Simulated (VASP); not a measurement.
# PdAu3 (I4/mmm) in VASP: notebook

PdAu3 is run at these levels: PBEsol; tasks: single point.

Program: VASP 6.6.1. These are calculated values, not measurements. Logs are shortened: lines on timing, memory, paths and dates and some standing lists are left out, and cuts for length are marked.

### 1 The cell of the first run

Symmetry: I4/mmm, No. 139, tetragonal system. Conventional cell: a = 4.021 Å, b = 4.021 Å, c = 7.842 Å, α = 90.00°, β = 90.00°, γ = 90.00°. Au (site symmetry 4/mmm) has 8 Au at 2.81 Å and 4 Pd at 2.84 Å within 3.7 Å. Au (site symmetry -4m2) has 8 Au at 2.81 to 2.84 Å and 4 Pd at 2.81 Å within 3.7 Å. Pd (site symmetry 4/mmm) has 12 Au at 2.81 to 2.84 Å within 3.7 Å.

### 2 Single point, PBEsol (15.85 Å³/atom)

Contents of INCAR:

```
SYSTEM = PdAu3
ALGO     = Fast           ! electronic algorithm
EDIFF    = 1E-6           ! SCF threshold, eV
ENCUT    = 520            ! plane-wave cutoff, eV
GGA      = PS             ! functional
ISIF     = 2              ! what is computed and relaxed
ISMEAR   = -1             ! smearing method
LASPH    = .True.         ! aspherical terms in the spheres
LCHARG   = .False.        ! write CHGCAR
LREAL    = .False.        ! projectors in reciprocal space
LWAVE    = .False.        ! write WAVECAR
NBANDS   = 30             ! bands
NELM     = 100            ! most SCF steps
PREC     = Accurate       ! precision mode
SIGMA    = 0.05           ! smearing width, eV
```

Contents of KPOINTS:

```
k-points
0
Gamma
  9 9 9
  0 0 0
```

Contents of POSCAR:

```
PdAu3
1.0
   -2.0106960370      2.0106960370      3.9209401421
    2.0106960370     -2.0106960370      3.9209401421
    2.0106960370      2.0106960370     -3.9209401421
Au Pd
3 1
Direct
    0.5000000000      0.5000000000      0.0000000000
    0.2500000000      0.7500000000      0.5000000000
    0.7500000000      0.2500000000      0.5000000000
    0.0000000000      0.0000000000      0.0000000000
```

Potentials or basis: VASP PAW PBE potentials, release 64 (Au, Pd).

Started as:

```
$ cat potpaw_PBE.64/Au/POTCAR potpaw_PBE.64/Pd/POTCAR > POTCAR
$ mpirun -np 1 vasp_std > vasp.out
```

OUTCAR:

```text
SYSTEM = PdAu3
   EDIFF = 1E-6
   ENCUT = 520
   GGA = PS
   ISIF = 2
   ISMEAR = -1
   LASPH = .True.
   LREAL = .False.
   NELM = 100
   PREC = Accurate

 ion  position               nearest neighbor table
   1  0.500  0.500  0.000-   2 2.81   3 2.81   2 2.81   3 2.81   2 2.81   3 2.81   2 2.81   3 2.81
                             4 2.84   4 2.84   4 2.84   4 2.84
   2  0.250  0.750  0.500-   4 2.81   1 2.81   4 2.81   1 2.81   1 2.81   4 2.81   1 2.81   4 2.81
                             3 2.84   3 2.84   3 2.84   3 2.84
   3  0.750  0.250  0.500-   1 2.81   4 2.81   1 2.81   4 2.81   1 2.81   4 2.81   1 2.81   4 2.81
                             2 2.84   2 2.84   2 2.84   2 2.84
   4  0.000  0.000  0.000-   3 2.81   2 2.81   3 2.81   2 2.81   2 2.81   3 2.81   2 2.81   3 2.81
                             1 2.84   1 2.84   1 2.84   1 2.84

  LATTYP: Found a body centered tetragonal cell.
 ALAT       =     4.0213920740
 C/A-ratio  =     1.9500412146

  Lattice vectors:

 A1 = (  -2.0106960370,   2.0106960370,   3.9209401421)
 A2 = (   2.0106960370,  -2.0106960370,   3.9209401421)
 A3 = (   2.0106960370,   2.0106960370,  -3.9209401421)

Analysis of symmetry for initial positions (statically):
=====================================================================
 Subroutine PRICEL returns:
 Original cell was already a primitive cell.

 Routine SETGRP: Setting up the symmetry group for a
 body centered tetragonal supercell.

 Subroutine GETGRP returns: Found 16 space group operations
 (whereof 16 operations were pure point group operations)
 out of a pool of 16 trial point group operations.

The static configuration has the point symmetry D_4h.

Analysis of symmetry for dynamics (positions and initial velocities):
=====================================================================
 Subroutine PRICEL returns:
 Original cell was already a primitive cell.

 Routine SETGRP: Setting up the symmetry group for a
 body centered tetragonal supercell.

 Subroutine GETGRP returns: Found 16 space group operations
 (whereof 16 operations were pure point group operations)
 out of a pool of 16 trial point group operations.

The dynamic configuration has the point symmetry D_4h.

 Subroutine INISYM returns: Found 16 space group operations
 (whereof 16 operations are pure point group operations),
 and found     1 'primitive' translations

----------------------------------------------------------------------------------------

                                     Primitive cell

  volume of cell :      63.4079

  direct lattice vectors                    reciprocal lattice vectors
    -2.010696037  2.010696037  3.920940142     0.000000000  0.248670108  0.127520437
     2.010696037 -2.010696037  3.920940142     0.248670108  0.000000000  0.127520437
     2.010696037  2.010696037 -3.920940142     0.248670108  0.248670108  0.000000000

  length of vectors
     4.843507892  4.843507892  4.843507892     0.279460703  0.279460703  0.351672639

  position of ions in fractional coordinates (direct lattice)
     0.500000000  0.500000000  0.000000000
     0.250000000  0.750000000  0.500000000
     0.750000000  0.250000000  0.500000000
     0.000000000  0.000000000  0.000000000

  ion indices of the primitive-cell ions
   primitive index   ion index
                 1           1
                 2           2
                 3           3
                 4           4

----------------------------------------------------------------------------------------

 KPOINTS: k-points

Automatic generation of k-mesh.
 Grid dimensions read from file:
 generate k-points for:    9    9    9

 Generating k-lattice:

  Cartesian coordinates                     Fractional coordinates (reciprocal lattice)
     0.000000000  0.027630012  0.014168937     0.111111111  0.000000000 -0.000000000
     0.027630012  0.000000000  0.014168937     0.000000000  0.111111111 -0.000000000
     0.027630012  0.027630012  0.000000000     0.000000000  0.000000000  0.111111111

  Length of vectors
     0.031051189  0.031051189  0.039074738

  Shift w.r.t. Gamma in fractional coordinates (k-lattice)
     0.000000000  0.000000000  0.000000000

 Subroutine IBZKPT returns following result:
 ===========================================

 Found     75 irreducible k-points:

 Following reciprocal coordinates:
            Coordinates               Weight
  0.000000  0.000000  0.000000      1.000000
  0.111111 -0.000000  0.000000      8.000000
  0.222222 -0.000000  0.000000      8.000000
  0.333333  0.000000 -0.000000      8.000000
  0.444444 -0.000000  0.000000      8.000000
  0.111111  0.111111  0.000000      8.000000
[... 16 lines left out ...]
 -0.333333  0.333333  0.000000      4.000000
  0.444444  0.444444  0.000000      8.000000
 [... further k-points ...]
   k-points           NKPTS =     75   k-points in BZ     NKDIM =     75   number of bands    NBANDS=     30
   number of dos      NEDOS =    301   number of ions     NIONS =      4
   total plane-waves  NPLWV =  46656
   dimension x,y,z NGX =    36 NGY =   36 NGZ =   36
   dimension x,y,z NGXF=    72 NGYF=   72 NGZF=   72
   ions per type =               3   1
   NGX,Y,Z   is equivalent  to a cutoff of  12.36, 12.36, 12.36 a.u.
   NGXF,Y,Z  is equivalent  to a cutoff of  24.71, 24.71, 24.71 a.u.
 SYSTEM =  PdAu3
   PREC   = accura    normal or accurate (medium, high low for compatibility)
   ISTART =      0    job   : 0-new  1-cont  2-samecut
   ICHARG =      2    charge: 1-file 2-atom 10-const
   ISPIN  =      1    spin polarized calculation?
   LNONCOLLINEAR =      F non collinear calculations
   LSORBIT =      F    spin-orbit coupling
   LASPH  =      T    aspherical Exc in radial PAW
   ENCUT  =  520.0 eV  38.22 Ry    6.18 a.u.   9.01  9.01  9.01*2*pi/ulx,y,z
   NELM   =    100;   NELMIN=  2; NELMDL= -5     # of ELM steps
   EDIFF  = 0.1E-05   stopping-criterion for ELM
   LREAL  =      F    real-space projection
   EDIFFG = 0.1E-04   stopping-criterion for IOM
   NSW    =      0    number of steps for IOM
   IBRION =     -1    ionic relax: 0-MD 1-quasi-New 2-CG
   NFREE  =      0    steps in history (QN), initial steepest desc. (CG)
   ISIF   =      2    stress and relaxation
   ISYM   =      2    0-nonsym 1-usesym 2-fastsym
   POTIM  = 0.5000    time-step for ionic-motion
   TEBEG  =    0.0;   TEEND  =   0.0 temperature during run
   PSTRESS=    0.0 pullay stress
   NELECT =      43.0000    total number of electrons
   NUPDOWN=      -1.0000    fix difference up-down
   EMIN   =  10.00;   EMAX   =-10.00  energy-range for DOS
   EFERMI =   0.00;   METHOD = LEGACY
   ISMEAR =    -1;   SIGMA  =   0.05  broadening in eV -4-tet -1-fermi 0-gaus
   EFERMI_NEDOS =   21; number of points for ismear=-14 and -15
   IALGO  =     68    algorithm
   IMIX   =      4    mixing-type and parameters
     AMIX     =   0.40;   BMIX     =  1.00
     AMIX_MAG =   1.60;   BMIX_MAG =  1.00
  volume/ion in A,a.u.               =      15.85       106.97
  Fermi-wavevector in a.u.,A,eV,Ry     =   1.438302  2.717996 28.146529  2.068712
  Thomas-Fermi vector in A             =   2.557284
   LORBIT       =      0    0 simple, 1 ext, 2 COOP (PROOUT), +10 PAW based schemes
   GGA     = PS    functional components
   LHFCALC =     F    Hartree Fock is set to
   AEXX    =    0.0000 exact exchange contribution
   IVDW    =     0    specifies the selected vdW correction
   LEPSILON=     F    determine dielectric tensor
   LRPA    =     F    only Hartree local field effects (RPA)
 non-spin polarized calculation
 RMM-DIIS sequential band-by-band and
  energy-cutoff  :      520.00
  volume of cell :       63.41
 maximum number of plane-waves:      1742
   NGX = 19   NGY = 19   NGZ = 19

 number of electron      43.0000004 magnetization

 Free energy of the ion-electron system (eV)
  ---------------------------------------------------
  ext. energy  EPLUGINS =         0.00000000
  ---------------------------------------------------
  free energy    TOTEN  =       -18.02909420 eV

  energy without entropy =      -18.01795363  energy(sigma->0) =      -18.02352391

 E-fermi :   9.7891     XC(G=0): -13.2184

 val. band max:        9.7816116166   @ k =  -0.2222   0.3333   0.2222
 cond. band min:       9.8059518600   @ k =  -0.4444   0.4444   0.0000
 fundamental gap:      0.0243402434
 Fermi energy:         9.7891364040

 k-point     1 :       0.0000    0.0000    0.0000
  band No.  band energies     occupation
      1       0.1749      2.00000
      2       2.9134      2.00000
      3       3.1833      2.00000
      4       3.7569      2.00000
      5       4.4371      2.00000
      6       4.6547      2.00000
[... 22 lines left out ...]
     29      18.6823      0.00000
     30      19.8512      0.00000

 k-point     2 :       0.1111   -0.0000    0.0000
  band No.  band energies     occupation
      1       0.3592      2.00000
      2       3.0237      2.00000
      3       3.2796      2.00000
      4       3.7891      2.00000
      5       4.3043      2.00000
      6       4.4352      2.00000
[... 22 lines left out ...]
     29      18.8530      0.00000
     30      20.3964      0.00000

 k-point     3 :       0.2222   -0.0000    0.0000
  band No.  band energies     occupation
      1       0.8898      2.00000
      2       3.3327      2.00000
      3       3.5602      2.00000
      4       3.7988      2.00000
      5       4.1510      2.00000
      6       4.2194      2.00000
[... 22 lines left out ...]
     29      19.4119      0.00000
     30      20.0721      0.00000

 k-point     4 :       0.3333    0.0000   -0.0000
  band No.  band energies     occupation
      1       1.6883      2.00000
      2       3.7052      2.00000
      3       3.8740      2.00000
      4       3.9951      2.00000
      5       4.0998      2.00000
      6       4.1392      2.00000
[... 22 lines left out ...]
     29      19.8517      0.00000
     30      21.1903      0.00000

 k-point     5 :       0.4444   -0.0000    0.0000
  band No.  band energies     occupation
      1       2.5499      2.00000
      2       3.7603      2.00000
      3       3.9309      2.00000
      4       4.0582      2.00000
      5       4.2968      2.00000
      6       4.5122      2.00000
[... 22 lines left out ...]
     29      21.5006      0.00000
     30      23.0087      0.00000
[... 526 lines left out ...]
     29      22.0154      0.00000
     30      24.1212      0.00000

 k-point    22 :      -0.4444    0.3333   -0.0000
  band No.  band energies     occupation
      1       2.7994      2.00000
      2       2.9107      2.00000
      3       3.2770      2.00000
      4       4.1425      2.00000
      5       4.6108      2.00000
      6       4.6360      2.00000
[... 22 lines left out ...]
     29      21.8227      0.00000
     30      24.3575      0.00000

 k-point    23 :      -0.3333    0.3333    0.0000
  band No.  band energies     occupation
      1       2.3652      2.00000
      2       3.1847      2.00000
      3       3.3159      2.00000
      4       3.9052      2.00000
      5       4.5619      2.00000
      6       4.5649      2.00000
[... 22 lines left out ...]
     29      23.4054      0.00000
     30      24.5011      0.00000

 k-point    24 :       0.4444    0.4444    0.0000
  band No.  band energies     occupation
      1       2.6225      2.00000
      2       2.8143      2.00000
      3       3.6667      2.00000
      4       4.1640      2.00000
      5       4.7713      2.00000
      6       4.8414      2.00000
[... 22 lines left out ...]
     29      21.7926      0.00000
     30      22.2330      0.00000

 [... further k-points ...]

------------------------ aborting loop because EDIFF is reached ----------------------------------------

  FORCE on cell =-STRESS in cart. coord.  units (eV):
  Direction    XX          YY          ZZ          XY          YZ          ZX
  --------------------------------------------------------------------------------------
  -------------------------------------------------------------------------------------
  Total        2.2173740      2.2173740      2.2814975      0.0000000      0.0000000      0.0000000
  in kB       56.0281774     56.0281774     57.6484360      0.0000000      0.0000000      0.0000000
  external PRESSURE =      56.5682636 kB  Pullay stress =       0.0000000 kB

 VOLUME and BASIS-vectors are now :
 -----------------------------------------------------------------------------
  energy-cutoff  :      520.00
  volume of cell :       63.41
      direct lattice vectors                 reciprocal lattice vectors
    -2.010696037  2.010696037  3.920940142     0.000000000  0.248670108  0.127520437
     2.010696037 -2.010696037  3.920940142     0.248670108  0.000000000  0.127520437
     2.010696037  2.010696037 -3.920940142     0.248670108  0.248670108  0.000000000

 POSITION                                       TOTAL-FORCE (eV/Angst)
 -----------------------------------------------------------------------------------
      0.00000      0.00000      3.92094         0.000000      0.000000      0.000000
      2.01070      0.00000      1.96047        -0.000000      0.000000     -0.000000
      0.00000      2.01070      1.96047         0.000000     -0.000000      0.000000
      0.00000      0.00000      0.00000         0.000000      0.000000      0.000000
 -----------------------------------------------------------------------------------
    total drift:                               -0.000000      0.000000      0.000000

  FREE ENERGIE OF THE ION-ELECTRON SYSTEM (eV)
  ---------------------------------------------------
  free  energy   TOTEN  =       -18.0290941997 eV

  energy  without entropy=      -18.0179536252  energy(sigma->0) =      -18.02352391
```

It took 1.9 min on 1 thread of AMD EPYC 9R45 (Zen 5), shared host; peak memory 0.26 GiB.

Results:

| Item | Value |
| --- | --- |
| Free energy | -18.0291 eV |
| Pressure | 5.7 GPa |
| Band gap on the k mesh | zero (an odd number of electrons rules out a gap without spin polarisation) |

Caveat: the cell stands under pressure; the PAW data sets were made with another functional, which shifts forces and pressure a little; spin-orbit coupling is left out, which moves the levels of the heavy elements.

### 3 Single point, PBEsol (16.19 Å³/atom)

This run uses another cell than the first one, of 16.19 Å³/atom.

Contents of INCAR:

```
ALGO     = Fast           # electronic algorithm
EDIFF    = 1E-6           # SCF threshold, eV
ENCUT    = 520            # plane-wave cutoff, eV
GGA      = PS             # functional
ISIF     = 2              # what is computed and relaxed
ISMEAR   = -1             # smearing method
LASPH    = T              # aspherical terms in the spheres
LCHARG   = T              # write CHGCAR
LELF     = T              # ELF
LREAL    = F              # projectors in reciprocal space
LVHAR    = T            
LWAVE    = F              # write WAVECAR
NBANDS   = 30             # bands
NELM     = 80             # most SCF steps
PREC     = Accurate       # precision mode
SIGMA    = 0.05           # smearing width, eV
```

Contents of KPOINTS:

```
k-points
0
Gamma
  9 9 9
```

Contents of POSCAR:

```
PdAu3
1.0
   -2.0248563348      2.0248563348      3.9485533064
    2.0248563348     -2.0248563348      3.9485533064
    2.0248563348      2.0248563348     -3.9485533064
Au Pd
3 1
Direct
    0.5000000000      0.5000000000      0.0000000000
    0.2500000000      0.7500000000      0.5000000000
    0.7500000000      0.2500000000      0.5000000000
    0.0000000000      0.0000000000      0.0000000000
```

Potentials or basis: VASP PAW PBE potentials, release 64 (Au, Pd).

Started as:

```
$ cat potpaw_PBE.64/Au/POTCAR potpaw_PBE.64/Pd/POTCAR > POTCAR
$ mpirun -np 1 vasp_std > vasp.out
```

Run time: 1.9 min. Hardware: 1 thread of AMD EPYC 9R45 (Zen 5), shared host; peak memory 0.26 GiB.

It converged, with:

```yaml
Free_energy: -18.0594 eV
Pressure: 1.4 GPa
Band_gap_on_the_k_mesh: zero (an odd number of electrons rules out a gap without spin polarisation)
```

Stress tensor (GPa, compression positive):
```
1.35 0.00 0.00
0.00 1.35 0.00
0.00 0.00 1.47
```

Levels at points of the mesh, in eV from the Fermi level:
| k point | band 17 | band 18 | band 19 | band 20 | band 21 | band 22 | band 23 | band 24 | band 25 | band 26 |
| --- | --- | --- | --- | --- | --- | --- | --- | --- | --- | --- |
| (0.00, 0.00, 0.00) | -1.35 | -1.01 | -0.71 | -0.71 | -0.42 | 1.94 | 5.27 | 6.12 | 6.90 | 6.90 |

Caveat: the PAW data sets were made with another functional, which shifts forces and pressure a little; spin-orbit coupling is left out, which moves the levels of the heavy elements.
